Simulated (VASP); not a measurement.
# TiHg (P4/mmm) in VASP: notebook

The runs below take TiHg through single point, with PBEsol.

Everything below comes from runs of VASP 6.6.1. Logs are shortened: lines on timing, memory, paths and dates and some standing lists are left out, and cuts for length are marked.

### 1 The cell of the first run

Symmetry: P4/mmm, No. 123, tetragonal system. The conventional cell has a = 3.009 Å, b = 3.009 Å, c = 3.940 Å, α = 90.00°, β = 90.00°, γ = 90.00°. Ti (site symmetry 4/mmm) has 8 Hg at 2.90 Å and 6 Ti at 3.01 to 3.94 Å within 4.0 Å. Within 4.0 Å of Hg (site symmetry 4/mmm) lie 8 Ti at 2.90 Å and 6 Hg at 3.01 to 3.94 Å.

### 2 Single point, PBEsol (strain +0.000 along x and y, -0.025 along z)

Input file INCAR:

```
SYSTEM = TiHg
ALGO = Fast ; EDIFF = 1E-6
ENCUT = 520 ; GGA = PS
ISIF = 2 ; ISMEAR = 0
LASPH = .TRUE. ; LCHARG = .FALSE.
LREAL = .FALSE. ; LWAVE = .FALSE.
NBANDS = 19 ; NELM = 100
PREC = Accurate ; SIGMA = 0.15
```

Input file KPOINTS:

```
k-points
0
G
  16 16 12
  0 0 0
```

Input file POSCAR:

```
TiHg
1.0
    3.0090000000      0.0000000000      0.0000000000
    0.0000000000      3.0090000000      0.0000000000
    0.0000000000      0.0000000000      3.9399750000
Ti Hg
1 1
Direct
    0.5000000000      0.5000000000      0.5000000000
    0.0000000000      0.0000000000      0.0000000000
```

Potentials or basis: VASP PAW PBE potentials, release 64 (Ti_sv, Hg).

Launch:

```bash
> cat potpaw_PBE.64/Ti_sv/POTCAR potpaw_PBE.64/Hg/POTCAR > POTCAR
> mpirun -np 1 vasp_std > vasp.out
```

OUTCAR:

```text
SYSTEM = TiHg
   EDIFF = 1E-6
   ENCUT = 520
   GGA = PS
   ISIF = 2
   ISMEAR = 0
   LASPH = .TRUE.
   LREAL = .FALSE.
   NELM = 100
   PREC = Accurate

 ion  position               nearest neighbor table
   1  0.500  0.500  0.500-   2 2.90   2 2.90   2 2.90   2 2.90   2 2.90   2 2.90   2 2.90   2 2.90

   2  0.000  0.000  0.000-   1 2.90   1 2.90   1 2.90   1 2.90   1 2.90   1 2.90   1 2.90   1 2.90

  LATTYP: Found a simple tetragonal cell.
 ALAT       =     3.0090000000
 C/A-ratio  =     1.3093968096

  Lattice vectors:

 A1 = (   3.0090000000,   0.0000000000,   0.0000000000)
 A2 = (   0.0000000000,   3.0090000000,   0.0000000000)
 A3 = (   0.0000000000,   0.0000000000,   3.9399750000)

Analysis of symmetry for initial positions (statically):
=====================================================================
 Subroutine PRICEL returns:
 Original cell was already a primitive cell.

 Routine SETGRP: Setting up the symmetry group for a
 simple tetragonal supercell.

 Subroutine GETGRP returns: Found 16 space group operations
 (whereof 16 operations were pure point group operations)
 out of a pool of 16 trial point group operations.

The static configuration has the point symmetry D_4h.

Analysis of symmetry for dynamics (positions and initial velocities):
=====================================================================
 Subroutine PRICEL returns:
 Original cell was already a primitive cell.

 Routine SETGRP: Setting up the symmetry group for a
 simple tetragonal supercell.

 Subroutine GETGRP returns: Found 16 space group operations
 (whereof 16 operations were pure point group operations)
 out of a pool of 16 trial point group operations.

The dynamic configuration has the point symmetry D_4h.

 Subroutine INISYM returns: Found 16 space group operations
 (whereof 16 operations are pure point group operations),
 and found     1 'primitive' translations

----------------------------------------------------------------------------------------

                                     Primitive cell

  volume of cell :      35.6729

  direct lattice vectors                    reciprocal lattice vectors
     3.009000000  0.000000000  0.000000000     0.332336324  0.000000000  0.000000000
     0.000000000  3.009000000  0.000000000     0.000000000  0.332336324  0.000000000
     0.000000000  0.000000000  3.939975000     0.000000000  0.000000000  0.253808717

  length of vectors
     3.009000000  3.009000000  3.939975000     0.332336324  0.332336324  0.253808717

  position of ions in fractional coordinates (direct lattice)
     0.500000000  0.500000000  0.500000000
     0.000000000  0.000000000  0.000000000

  ion indices of the primitive-cell ions
   primitive index   ion index
                 1           1
                 2           2

----------------------------------------------------------------------------------------

 KPOINTS: k-points

Automatic generation of k-mesh.
 Grid dimensions read from file:
 generate k-points for:   16   16   12

 Generating k-lattice:

  Cartesian coordinates                     Fractional coordinates (reciprocal lattice)
     0.020771020  0.000000000  0.000000000     0.062500000  0.000000000  0.000000000
     0.000000000  0.020771020  0.000000000     0.000000000  0.062500000  0.000000000
     0.000000000  0.000000000  0.021150726     0.000000000  0.000000000  0.083333333

  Length of vectors
     0.020771020  0.020771020  0.021150726

  Shift w.r.t. Gamma in fractional coordinates (k-lattice)
     0.000000000  0.000000000  0.000000000

 Subroutine IBZKPT returns following result:
 ===========================================

 Found    315 irreducible k-points:

 Following reciprocal coordinates:
            Coordinates               Weight
  0.000000  0.000000  0.000000      1.000000
  0.062500  0.000000  0.000000      4.000000
  0.125000  0.000000  0.000000      4.000000
  0.187500  0.000000  0.000000      4.000000
  0.250000  0.000000  0.000000      4.000000
  0.312500  0.000000  0.000000      4.000000
[... 16 lines left out ...]
  0.437500  0.125000  0.000000      8.000000
  0.500000  0.125000  0.000000      4.000000
 [... further k-points ...]
   k-points           NKPTS =    315   k-points in BZ     NKDIM =    315   number of bands    NBANDS=     19
   number of dos      NEDOS =    301   number of ions     NIONS =      2
   total plane-waves  NPLWV =  17280
   dimension x,y,z NGX =    24 NGY =   24 NGZ =   30
   dimension x,y,z NGXF=    48 NGYF=   48 NGZF=   60
   ions per type =               1   1
   NGX,Y,Z   is equivalent  to a cutoff of  13.26, 13.26, 12.66 a.u.
   NGXF,Y,Z  is equivalent  to a cutoff of  26.52, 26.52, 25.32 a.u.
 SYSTEM =  TiHg
   PREC   = accura    normal or accurate (medium, high low for compatibility)
   ISTART =      0    job   : 0-new  1-cont  2-samecut
   ICHARG =      2    charge: 1-file 2-atom 10-const
   ISPIN  =      1    spin polarized calculation?
   LNONCOLLINEAR =      F non collinear calculations
   LSORBIT =      F    spin-orbit coupling
   LASPH  =      T    aspherical Exc in radial PAW
   ENCUT  =  520.0 eV  38.22 Ry    6.18 a.u.   5.59  5.59  7.33*2*pi/ulx,y,z
   NELM   =    100;   NELMIN=  2; NELMDL= -5     # of ELM steps
   EDIFF  = 0.1E-05   stopping-criterion for ELM
   LREAL  =      F    real-space projection
   EDIFFG = 0.1E-04   stopping-criterion for IOM
   NSW    =      0    number of steps for IOM
   IBRION =     -1    ionic relax: 0-MD 1-quasi-New 2-CG
   NFREE  =      0    steps in history (QN), initial steepest desc. (CG)
   ISIF   =      2    stress and relaxation
   ISYM   =      2    0-nonsym 1-usesym 2-fastsym
   POTIM  = 0.5000    time-step for ionic-motion
   TEBEG  =    0.0;   TEEND  =   0.0 temperature during run
   PSTRESS=    0.0 pullay stress
   NELECT =      24.0000    total number of electrons
   NUPDOWN=      -1.0000    fix difference up-down
   EMIN   =  10.00;   EMAX   =-10.00  energy-range for DOS
   EFERMI =   0.00;   METHOD = LEGACY
   ISMEAR =     0;   SIGMA  =   0.15  broadening in eV -4-tet -1-fermi 0-gaus
   EFERMI_NEDOS =   21; number of points for ismear=-14 and -15
   IALGO  =     68    algorithm
   IMIX   =      4    mixing-type and parameters
     AMIX     =   0.40;   BMIX     =  1.00
     AMIX_MAG =   1.60;   BMIX_MAG =  1.00
  volume/ion in A,a.u.               =      17.84       120.37
  Fermi-wavevector in a.u.,A,eV,Ry     =   1.434496  2.710804 27.997774  2.057778
  Thomas-Fermi vector in A             =   2.553898
   LORBIT       =      0    0 simple, 1 ext, 2 COOP (PROOUT), +10 PAW based schemes
   GGA     = PS    functional components
   LHFCALC =     F    Hartree Fock is set to
   AEXX    =    0.0000 exact exchange contribution
   IVDW    =     0    specifies the selected vdW correction
   LEPSILON=     F    determine dielectric tensor
   LRPA    =     F    only Hartree local field effects (RPA)
 non-spin polarized calculation
 RMM-DIIS sequential band-by-band and
 Gauss-broadening in eV      SIGMA  =   0.15
  energy-cutoff  :      520.00
  volume of cell :       35.67
 maximum number of plane-waves:       980
 NGX is ok and might be reduce to    24
   NGX = 11   NGY = 11   NGZ = 15

 number of electron      23.9999996 magnetization

 Free energy of the ion-electron system (eV)
  ---------------------------------------------------
  ext. energy  EPLUGINS =         0.00000000
  ---------------------------------------------------
  free energy    TOTEN  =        -9.16710623 eV

  energy without entropy =       -9.13564817  energy(sigma->0) =       -9.15137720

 E-fermi :   6.5385     XC(G=0): -12.0810

 val. band max:        6.5359018191   @ k =   0.3125   0.0625   0.4167
 cond. band min:       6.5391749633   @ k =   0.1875   0.0000   0.0000
 fundamental gap:      0.0032731442
 Fermi energy:         6.5385447431

 k-point     1 :       0.0000    0.0000    0.0000
  band No.  band energies     occupation
      1     -50.2730      2.00000
      2     -26.7673      2.00000
      3     -26.4283      2.00000
      4     -26.4283      2.00000
      5      -3.0173      2.00000
      6      -2.1087      2.00000
[... 11 lines left out ...]
     18      15.0620      0.00000
     19      15.0620      0.00000

 k-point     2 :       0.0625    0.0000    0.0000
  band No.  band energies     occupation
      1     -50.2720      2.00000
      2     -26.7664      2.00000
      3     -26.4387      2.00000
      4     -26.4274      2.00000
      5      -2.9357      2.00000
      6      -2.0721      2.00000
[... 11 lines left out ...]
     18      15.0311      0.00000
     19      15.2243      0.00000

 k-point     3 :       0.1250    0.0000    0.0000
  band No.  band energies     occupation
      1     -50.2689      2.00000
      2     -26.7636      2.00000
      3     -26.4685      2.00000
      4     -26.4250      2.00000
      5      -2.7097      2.00000
      6      -1.9498      2.00000
[... 11 lines left out ...]
     18      14.9805      0.00000
     19      15.6876      0.00000

 k-point     4 :       0.1875    0.0000    0.0000
  band No.  band energies     occupation
      1     -50.2644      2.00000
      2     -26.7595      2.00000
      3     -26.5127      2.00000
      4     -26.4214      2.00000
      5      -2.4176      2.00000
      6      -1.6845      2.00000
[... 11 lines left out ...]
     18      14.9182      0.00000
     19      16.3990      0.00000

 k-point     5 :       0.2500    0.0000    0.0000
  band No.  band energies     occupation
      1     -50.2590      2.00000
      2     -26.7546      2.00000
      3     -26.5645      2.00000
      4     -26.4172      2.00000
      5      -2.1826      2.00000
      6      -1.3359      2.00000
[... 11 lines left out ...]
     18      14.8593      0.00000
     19      17.3022      0.00000

 k-point     6 :       0.3125    0.0000    0.0000
  band No.  band energies     occupation
      1     -50.2536      2.00000
      2     -26.7498      2.00000
      3     -26.6160      2.00000
      4     -26.4129      2.00000
      5      -2.0278      2.00000
      6      -1.1822      2.00000
[... 11 lines left out ...]
     18      14.8305      0.00000
     19      18.3478      0.00000

 k-point     7 :       0.3750    0.0000    0.0000
  band No.  band energies     occupation
      1     -50.2490      2.00000
      2     -26.7457      2.00000
      3     -26.6594      2.00000
      4     -26.4093      2.00000
      5      -1.9242      2.00000
      6      -1.2585      2.00000
[... 11 lines left out ...]
     18      14.8607      0.00000
     19      18.7032      0.00000

 k-point     8 :       0.4375    0.0000    0.0000
  band No.  band energies     occupation
      1     -50.2460      2.00000
      2     -26.7429      2.00000
      3     -26.6882      2.00000
      4     -26.4069      2.00000
      5      -1.8619      2.00000
      6      -1.3408      2.00000
[... 256 lines left out ...]
 k-point    20 :       0.2500    0.1250    0.0000
  band No.  band energies     occupation
      1     -50.2550      2.00000
      2     -26.7505      2.00000
      3     -26.5601      2.00000
      4     -26.4559      2.00000
      5      -1.8421      2.00000
      6      -1.2822      2.00000
[... 11 lines left out ...]
     18      14.3482      0.00000
     19      15.8423      0.00000

 k-point    21 :       0.3125    0.1250    0.0000
  band No.  band energies     occupation
      1     -50.2496      2.00000
      2     -26.7455      2.00000
      3     -26.6111      2.00000
      4     -26.4512      2.00000
      5      -1.7106      2.00000
      6      -1.1565      2.00000
[... 11 lines left out ...]
     18      14.5670      0.00000
     19      16.4205      0.00000

 k-point    22 :       0.3750    0.1250    0.0000
  band No.  band energies     occupation
      1     -50.2451      2.00000
      2     -26.7412      2.00000
      3     -26.6541      2.00000
      4     -26.4473      2.00000
      5      -1.6145      2.00000
      6      -1.2754      2.00000
[... 11 lines left out ...]
     18      14.7569      0.00000
     19      17.1391      0.00000

 k-point    23 :       0.4375    0.1250    0.0000
  band No.  band energies     occupation
      1     -50.2421      2.00000
      2     -26.7384      2.00000
      3     -26.6826      2.00000
      4     -26.4446      2.00000
      5      -1.5502      2.00000
      6      -1.3606      2.00000
[... 11 lines left out ...]
     18      15.1461      0.00000
     19      17.7913      0.00000

 k-point    24 :       0.5000    0.1250    0.0000
  band No.  band energies     occupation
      1     -50.2410      2.00000
      2     -26.7374      2.00000
      3     -26.6926      2.00000
      4     -26.4436      2.00000
      5      -1.5267      2.00000
      6      -1.3901      2.00000
[... 11 lines left out ...]
     18      15.9248      0.00000
     19      16.9385      0.00000

 [... further k-points ...]

------------------------ aborting loop because EDIFF is reached ----------------------------------------

  FORCE on cell =-STRESS in cart. coord.  units (eV):
  Direction    XX          YY          ZZ          XY          YZ          ZX
  --------------------------------------------------------------------------------------
  -------------------------------------------------------------------------------------
  Total        0.0279486      0.0279486      0.4227762      0.0000000     -0.0000000      0.0000000
  in kB        1.2552553      1.2552553     18.9881756      0.0000000     -0.0000000      0.0000000
  external PRESSURE =       7.1662287 kB  Pullay stress =       0.0000000 kB

 VOLUME and BASIS-vectors are now :
 -----------------------------------------------------------------------------
  energy-cutoff  :      520.00
  volume of cell :       35.67
      direct lattice vectors                 reciprocal lattice vectors
     3.009000000  0.000000000  0.000000000     0.332336324  0.000000000  0.000000000
     0.000000000  3.009000000  0.000000000     0.000000000  0.332336324  0.000000000
     0.000000000  0.000000000  3.939975000     0.000000000  0.000000000  0.253808717

 POSITION                                       TOTAL-FORCE (eV/Angst)
 -----------------------------------------------------------------------------------
      1.50450      1.50450      1.96999         0.000000      0.000000      0.000000
      0.00000      0.00000      0.00000         0.000000      0.000000      0.000000
 -----------------------------------------------------------------------------------
    total drift:                                0.000000      0.000000     -0.000000

  FREE ENERGIE OF THE ION-ELECTRON SYSTEM (eV)
  ---------------------------------------------------
  free  energy   TOTEN  =        -9.1671062334 eV

  energy  without entropy=       -9.1356481747  energy(sigma->0) =       -9.15137720
```

Run time: 5.8 min. Hardware: 1 thread of Oxide Virtual Turin-like, shared host; peak memory 0.29 GiB.

What came out:

| Item | Value |
| --- | --- |
| Free energy | -9.1671 eV |
| Pressure | 0.7 GPa |
| Band gap on the k mesh | zero (bands 12 and 13 overlap by 1.04 eV) |

Stress tensor (GPa, compression positive):
```
0.13 0.00 0.00
0.00 0.13 0.00
0.00 0.00 1.90
```

Caveat: the cell differs from its parent crystal (strain +0.000 along x and y, -0.025 along z); the PAW data sets were made with another functional, which shifts forces and pressure a little; spin-orbit coupling is left out, which moves the levels of the heavy elements.

(Part 1 of 2 ends here.)
